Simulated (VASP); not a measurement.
# BaHg (Pm-3m) in VASP: a series of runs

BaHg is run at these levels: PBEsol+D3(BJ), LDA; tasks: single point.

Program: VASP 6.6.1. These are calculated values, not measurements. Logs are shortened: lines on timing, memory, paths and dates and some standing lists are left out, and cuts for length are marked.

## Step 1: The cell of the first run

Symmetry: Pm-3m, No. 221, cubic system. Conventional cell: a = 4.017 Å, b = 4.017 Å, c = 4.017 Å, α = 90.00°, β = 90.00°, γ = 90.00°. Ba (site symmetry m-3m) has 8 Hg at 3.48 Å and 6 Ba at 4.02 Å within 4.6 Å. Hg (site symmetry m-3m) has 8 Ba at 3.48 Å and 6 Hg at 4.02 Å within 4.6 Å.

## Step 2: Single point, PBEsol+D3(BJ)

The input, INCAR:

```
  ALGO = Normal
  EDIFF = 1E-6
  ENCUT = 520
  GGA = PS
  ISIF = 2
  ISMEAR = 1
  IVDW = 12
  LASPH = True
  LCHARG = False
  LREAL = False
  LWAVE = False
  NBANDS = 18
  NELM = 60
  PREC = Accurate
  SIGMA = 0.1
```

The input, KPOINTS:

```
k-points
0
Gamma
  6 6 6
```

The input, POSCAR:

```
BaHg
1.0
    4.0165286979      0.0000000000      0.0000000000
    0.0000000000      4.0165286979      0.0000000000
    0.0000000000      0.0000000000      4.0165286979
Ba Hg
1 1
Direct
    0.0000000000      0.0000000000      0.0000000000
    0.5000000000      0.5000000000      0.5000000000
```

Potentials or basis: VASP PAW PBE potentials, release 64 (Ba_sv, Hg).

Run with:

```console
$ cat potpaw_PBE.64/Ba_sv/POTCAR potpaw_PBE.64/Hg/POTCAR > POTCAR
$ mpirun -np 1 vasp_std > vasp.out
```

OUTCAR:

```text
EDIFF = 1E-6
   ENCUT = 520
   GGA = PS
   ISIF = 2
   ISMEAR = 1
   IVDW = 12
   LASPH = True
   LREAL = False
   NELM = 60
   PREC = Accurate
 IVDW          = 12

 ion  position               nearest neighbor table
   1  0.000  0.000  0.000-   2 3.48   2 3.48   2 3.48   2 3.48   2 3.48   2 3.48   2 3.48   2 3.48

   2  0.500  0.500  0.500-   1 3.48   1 3.48   1 3.48   1 3.48   1 3.48   1 3.48   1 3.48   1 3.48

  LATTYP: Found a simple cubic cell.
 ALAT       =     4.0165286979

  Lattice vectors:

 A1 = (   4.0165286979,   0.0000000000,   0.0000000000)
 A2 = (   0.0000000000,   4.0165286979,   0.0000000000)
 A3 = (   0.0000000000,   0.0000000000,   4.0165286979)

Analysis of symmetry for initial positions (statically):
=====================================================================
 Subroutine PRICEL returns:
 Original cell was already a primitive cell.

 Routine SETGRP: Setting up the symmetry group for a
 simple cubic supercell.

 Subroutine GETGRP returns: Found 48 space group operations
 (whereof 48 operations were pure point group operations)
 out of a pool of 48 trial point group operations.

The static configuration has the point symmetry O_h .

Analysis of symmetry for dynamics (positions and initial velocities):
=====================================================================
 Subroutine PRICEL returns:
 Original cell was already a primitive cell.

 Routine SETGRP: Setting up the symmetry group for a
 simple cubic supercell.

 Subroutine GETGRP returns: Found 48 space group operations
 (whereof 48 operations were pure point group operations)
 out of a pool of 48 trial point group operations.

The dynamic configuration has the point symmetry O_h .

 Subroutine INISYM returns: Found 48 space group operations
 (whereof 48 operations are pure point group operations),
 and found     1 'primitive' translations

----------------------------------------------------------------------------------------

                                     Primitive cell

  volume of cell :      64.7967

  direct lattice vectors                    reciprocal lattice vectors
     4.016528698  0.000000000  0.000000000     0.248971208  0.000000000  0.000000000
     0.000000000  4.016528698  0.000000000     0.000000000  0.248971208  0.000000000
     0.000000000  0.000000000  4.016528698     0.000000000  0.000000000  0.248971208

  length of vectors
     4.016528698  4.016528698  4.016528698     0.248971208  0.248971208  0.248971208

  position of ions in fractional coordinates (direct lattice)
     0.000000000  0.000000000  0.000000000
     0.500000000  0.500000000  0.500000000

  ion indices of the primitive-cell ions
   primitive index   ion index
                 1           1
                 2           2

----------------------------------------------------------------------------------------

 KPOINTS: k-points

Automatic generation of k-mesh.
 Grid dimensions read from file:
 generate k-points for:    6    6    6

 Generating k-lattice:

  Cartesian coordinates                     Fractional coordinates (reciprocal lattice)
     0.041495201  0.000000000  0.000000000     0.166666667  0.000000000  0.000000000
     0.000000000  0.041495201  0.000000000     0.000000000  0.166666667  0.000000000
     0.000000000  0.000000000  0.041495201     0.000000000  0.000000000  0.166666667

  Length of vectors
     0.041495201  0.041495201  0.041495201

  Shift w.r.t. Gamma in fractional coordinates (k-lattice)
     0.000000000  0.000000000  0.000000000

 Subroutine IBZKPT returns following result:
 ===========================================

 Found     20 irreducible k-points:

 Following reciprocal coordinates:
            Coordinates               Weight
  0.000000  0.000000  0.000000      1.000000
  0.166667  0.000000  0.000000      6.000000
  0.333333  0.000000  0.000000      6.000000
  0.500000  0.000000  0.000000      3.000000
  0.166667  0.166667  0.000000     12.000000
  0.333333  0.166667  0.000000     24.000000
[... 12 lines left out ...]
  0.500000  0.500000  0.333333      6.000000
  0.500000  0.500000  0.500000      1.000000
   k-points           NKPTS =     20   k-points in BZ     NKDIM =     20   number of bands    NBANDS=     18
   number of dos      NEDOS =    301   number of ions     NIONS =      2
   total plane-waves  NPLWV =  27000
   dimension x,y,z NGX =    30 NGY =   30 NGZ =   30
   dimension x,y,z NGXF=    60 NGYF=   60 NGZF=   60
   ions per type =               1   1
   NGX,Y,Z   is equivalent  to a cutoff of  12.42, 12.42, 12.42 a.u.
   NGXF,Y,Z  is equivalent  to a cutoff of  24.83, 24.83, 24.83 a.u.
 SYSTEM =  unknown system
   PREC   = accura    normal or accurate (medium, high low for compatibility)
   ISTART =      0    job   : 0-new  1-cont  2-samecut
   ICHARG =      2    charge: 1-file 2-atom 10-const
   ISPIN  =      1    spin polarized calculation?
   LNONCOLLINEAR =      F non collinear calculations
   LSORBIT =      F    spin-orbit coupling
   LASPH  =      T    aspherical Exc in radial PAW
   ENCUT  =  520.0 eV  38.22 Ry    6.18 a.u.   7.47  7.47  7.47*2*pi/ulx,y,z
   NELM   =     60;   NELMIN=  2; NELMDL= -5     # of ELM steps
   EDIFF  = 0.1E-05   stopping-criterion for ELM
   LREAL  =      F    real-space projection
   EDIFFG = 0.1E-04   stopping-criterion for IOM
   NSW    =      0    number of steps for IOM
   IBRION =     -1    ionic relax: 0-MD 1-quasi-New 2-CG
   NFREE  =      0    steps in history (QN), initial steepest desc. (CG)
   ISIF   =      2    stress and relaxation
   ISYM   =      2    0-nonsym 1-usesym 2-fastsym
   POTIM  = 0.5000    time-step for ionic-motion
   TEBEG  =    0.0;   TEEND  =   0.0 temperature during run
   PSTRESS=    0.0 pullay stress
   NELECT =      22.0000    total number of electrons
   NUPDOWN=      -1.0000    fix difference up-down
   EMIN   =  10.00;   EMAX   =-10.00  energy-range for DOS
   EFERMI =   0.00;   METHOD = LEGACY
   ISMEAR =     1;   SIGMA  =   0.10  broadening in eV -4-tet -1-fermi 0-gaus
   EFERMI_NEDOS =   21; number of points for ismear=-14 and -15
   IALGO  =     38    algorithm
   IMIX   =      4    mixing-type and parameters
     AMIX     =   0.40;   BMIX     =  1.00
     AMIX_MAG =   1.60;   BMIX_MAG =  1.00
  volume/ion in A,a.u.               =      32.40       218.63
  Fermi-wavevector in a.u.,A,eV,Ry     =   1.142084  2.158226 17.746850  1.304357
  Thomas-Fermi vector in A             =   2.278783
   LORBIT       =      0    0 simple, 1 ext, 2 COOP (PROOUT), +10 PAW based schemes
   GGA     = PS    functional components
   LHFCALC =     F    Hartree Fock is set to
   AEXX    =    0.0000 exact exchange contribution
   IVDW    =    12    specifies the selected vdW correction
   LEPSILON=     F    determine dielectric tensor
   LRPA    =     F    only Hartree local field effects (RPA)
 non-spin polarized calculation
 Methfessel and Paxton  Order N= 1 SIGMA  =   0.10
  energy-cutoff  :      520.00
  volume of cell :       64.80
 maximum number of plane-waves:      1775
 NGX is ok and might be reduce to    30
   NGX = 15   NGY = 15   NGZ = 15

 number of electron      22.0000002 magnetization

 Free energy of the ion-electron system (eV)
  ---------------------------------------------------
  ext. energy  EPLUGINS =         0.00000000
  ---------------------------------------------------
  free energy    TOTEN  =        -3.80788728 eV

  energy without entropy =       -3.80665831  energy(sigma->0) =       -3.80747762

 E-fermi :   3.0776     XC(G=0):  -9.7501

 val. band max:        3.0697257134   @ k =   0.5000   0.5000   0.1667
 cond. band min:       3.1114660660   @ k =   0.5000   0.5000   0.3333
 fundamental gap:      0.0417403527
 Fermi energy:         3.0776443937

 k-point     1 :       0.0000    0.0000    0.0000
  band No.  band energies     occupation
      1     -25.1441      2.00000
      2     -10.0992      2.00000
      3     -10.0992      2.00000
      4     -10.0992      2.00000
      5      -4.3572      2.00000
      6      -4.3572      2.00000
[... 10 lines left out ...]
     17       8.4019      0.00000
     18       8.4019      0.00000

 k-point     2 :       0.1667    0.0000    0.0000
  band No.  band energies     occupation
      1     -25.1298      2.00000
      2     -10.3274      2.00000
      3     -10.0888      2.00000
      4     -10.0888      2.00000
      5      -4.3385      2.00000
      6      -4.2603      2.00000
[... 10 lines left out ...]
     17       9.7223      0.00000
     18       9.7223      0.00000

 k-point     3 :       0.3333    0.0000    0.0000
  band No.  band energies     occupation
      1     -25.1011      2.00000
      2     -10.7351      2.00000
      3     -10.0678      2.00000
      4     -10.0678      2.00000
      5      -4.3004      2.00000
      6      -4.0713      2.00000
[... 10 lines left out ...]
     17      10.7720      0.00000
     18      11.4242      0.00000

 k-point     4 :       0.5000    0.0000    0.0000
  band No.  band energies     occupation
      1     -25.0866      2.00000
      2     -10.9203      2.00000
      3     -10.0573      2.00000
      4     -10.0573      2.00000
      5      -4.2812      2.00000
      6      -4.0186      2.00000
[... 291 lines left out ...]
      4     -10.5013      2.00000
      5      -4.1660      2.00000
      6      -4.0965      2.00000
[... 10 lines left out ...]
     17      10.3790      0.00000
     18      12.4811      0.00000

 k-point    19 :       0.5000    0.5000    0.3333
  band No.  band energies     occupation
      1     -24.9960      2.00000
      2     -10.6656      2.00000
      3     -10.6656      2.00000
      4     -10.4901      2.00000
      5      -4.0736      2.00000
      6      -4.0633      2.00000
[... 10 lines left out ...]
     17      10.0050      0.00000
     18      11.5323      0.00000

 k-point    20 :       0.5000    0.5000    0.5000
  band No.  band energies     occupation
      1     -24.9829      2.00000
      2     -10.6514      2.00000
      3     -10.6514      2.00000
      4     -10.6514      2.00000
      5      -4.0149      2.00000
      6      -4.0149      2.00000
[... 10 lines left out ...]
     17      10.0638      0.00000
     18      10.0638      0.00000

------------------------ aborting loop because EDIFF is reached ----------------------------------------

 Edisp (eV)   -0.79335

 E8    (eV) :    -0.5900

  FORCE on cell =-STRESS in cart. coord.  units (eV):
  Direction    XX          YY          ZZ          XY          YZ          ZX
  --------------------------------------------------------------------------------------
  -------------------------------------------------------------------------------------
  Total       0.19448     0.19448     0.19448     0.00000     0.00000    -0.00000
  in kB       4.80880     4.80880     4.80880     0.00000     0.00000    -0.00000
  external pressure =        4.81 kB  Pullay stress =        0.00 kB

 VOLUME and BASIS-vectors are now :
 -----------------------------------------------------------------------------
  energy-cutoff  :      520.00
  volume of cell :       64.80
      direct lattice vectors                 reciprocal lattice vectors
     4.016528698  0.000000000  0.000000000     0.248971208  0.000000000  0.000000000
     0.000000000  4.016528698  0.000000000     0.000000000  0.248971208  0.000000000
     0.000000000  0.000000000  4.016528698     0.000000000  0.000000000  0.248971208

 POSITION                                       TOTAL-FORCE (eV/Angst)
 -----------------------------------------------------------------------------------
      0.00000      0.00000      0.00000         0.000000      0.000000      0.000000
      2.00826      2.00826      2.00826         0.000000      0.000000      0.000000
 -----------------------------------------------------------------------------------
    total drift:                                0.000000      0.000000      0.000000

  FREE ENERGIE OF THE ION-ELECTRON SYSTEM (eV)
  ---------------------------------------------------
  free  energy   TOTEN  =        -4.6012341201 eV

  energy  without entropy=       -4.6000051551  energy(sigma->0) =       -4.60082447
```

It used 24 s of CPU time on 1 thread of AMD EPYC 7R13 Processor (Zen 3), with other jobs on the host.

Results:

| Item | Value |
| --- | --- |
| Free energy | -4.6012 eV |
| Pressure | 0.5 GPa |
| Band gap on the k mesh | zero (band 11 reaches 3.99 eV, above the bottom of band 12 at 1.57 eV) |
| Dispersion energy per atom | -0.397 eV |

Levels at points of the mesh, in eV from the Fermi level:
| k point | band 8 | band 9 | band 10 | band 11 | band 12 | band 13 | band 14 | band 15 |
| --- | --- | --- | --- | --- | --- | --- | --- | --- |
| (0.00, 0.00, 0.00) | -7.12 | -7.12 | -6.49 | 0.79 | 0.79 | 4.33 | 4.33 | 4.33 |
| (0.50, 0.00, 0.00) | -7.09 | -7.06 | -4.20 | -2.14 | 0.87 | 1.61 | 1.61 | 5.21 |
| (0.50, 0.50, 0.00) | -7.26 | -6.89 | -4.66 | 0.82 | 0.82 | 1.34 | 3.76 | 3.76 |
| (0.50, 0.50, 0.50) | -6.88 | -6.88 | -2.90 | -1.51 | -1.51 | -1.51 | 6.76 | 6.76 |

Caveat: the PAW data sets were made with another functional, which shifts forces and pressure a little; spin-orbit coupling is left out, which moves the levels of the heavy elements; pairwise dispersion overbinds metals, which lowers pressure and volume.

## Step 3: Single point, LDA

This run uses another cell than the first one, of 32.84 Å³/atom, 1.014 times its volume.

The input, INCAR:

```
  PREC = Accurate
  ENCUT = 520
  EDIFF = 1E-6
  ISMEAR = 1
  SIGMA = 0.1
  LREAL = F
  LASPH = T
  NELM = 80
  ALGO = Normal
  ISIF = 2
  LWAVE = F
  LCHARG = F
  GGA = CA
  NBANDS = 18
```

The input, KPOINTS:

```
Automatic mesh
0
Gamma
  6 6 6
```

The input, POSCAR:

```
BaHg
1.0
    4.0346743691      0.0000000000      0.0000000000
    0.0000000000      4.0346743691      0.0000000000
    0.0000000000      0.0000000000      4.0346743691
Ba Hg
1 1
Direct
    0.0000000000      0.0000000000      0.0000000000
    0.5000000000      0.5000000000      0.5000000000
```

Potentials or basis: VASP PAW LDA potentials, release 64 (Ba_sv, Hg).

Run with:

```console
$ cat potpaw_LDA.64/Ba_sv/POTCAR potpaw_LDA.64/Hg/POTCAR > POTCAR
$ mpirun -np 1 vasp_std > vasp.out
```

It used 21 s of CPU time on 1 thread of AMD EPYC 7R13 Processor (Zen 3), with other jobs on the host.

The run converged. Its results:

```yaml
Free_energy: -4.3944 eV
Pressure: 0.6 GPa
Band_gap_on_the_k_mesh: zero (band 11 reaches 3.83 eV, above the bottom of band 12 at 1.45 eV)
```

Levels at points of the mesh, in eV from the Fermi level:
```tsv
k point	band 8	band 9	band 10	band 11	band 12	band 13	band 14	band 15
(0.00, 0.00, 0.00)	-7.14	-7.14	-6.46	0.79	0.79	4.25	4.25	4.25
(0.50, 0.00, 0.00)	-7.11	-7.07	-4.22	-2.12	0.87	1.58	1.58	5.12
(0.50, 0.50, 0.00)	-7.27	-6.90	-4.66	0.81	0.81	1.31	3.71	3.71
(0.50, 0.50, 0.50)	-6.90	-6.90	-2.94	-1.47	-1.47	-1.47	6.68	6.68
```

Caveat: spin-orbit coupling is left out, which moves the levels of the heavy elements.
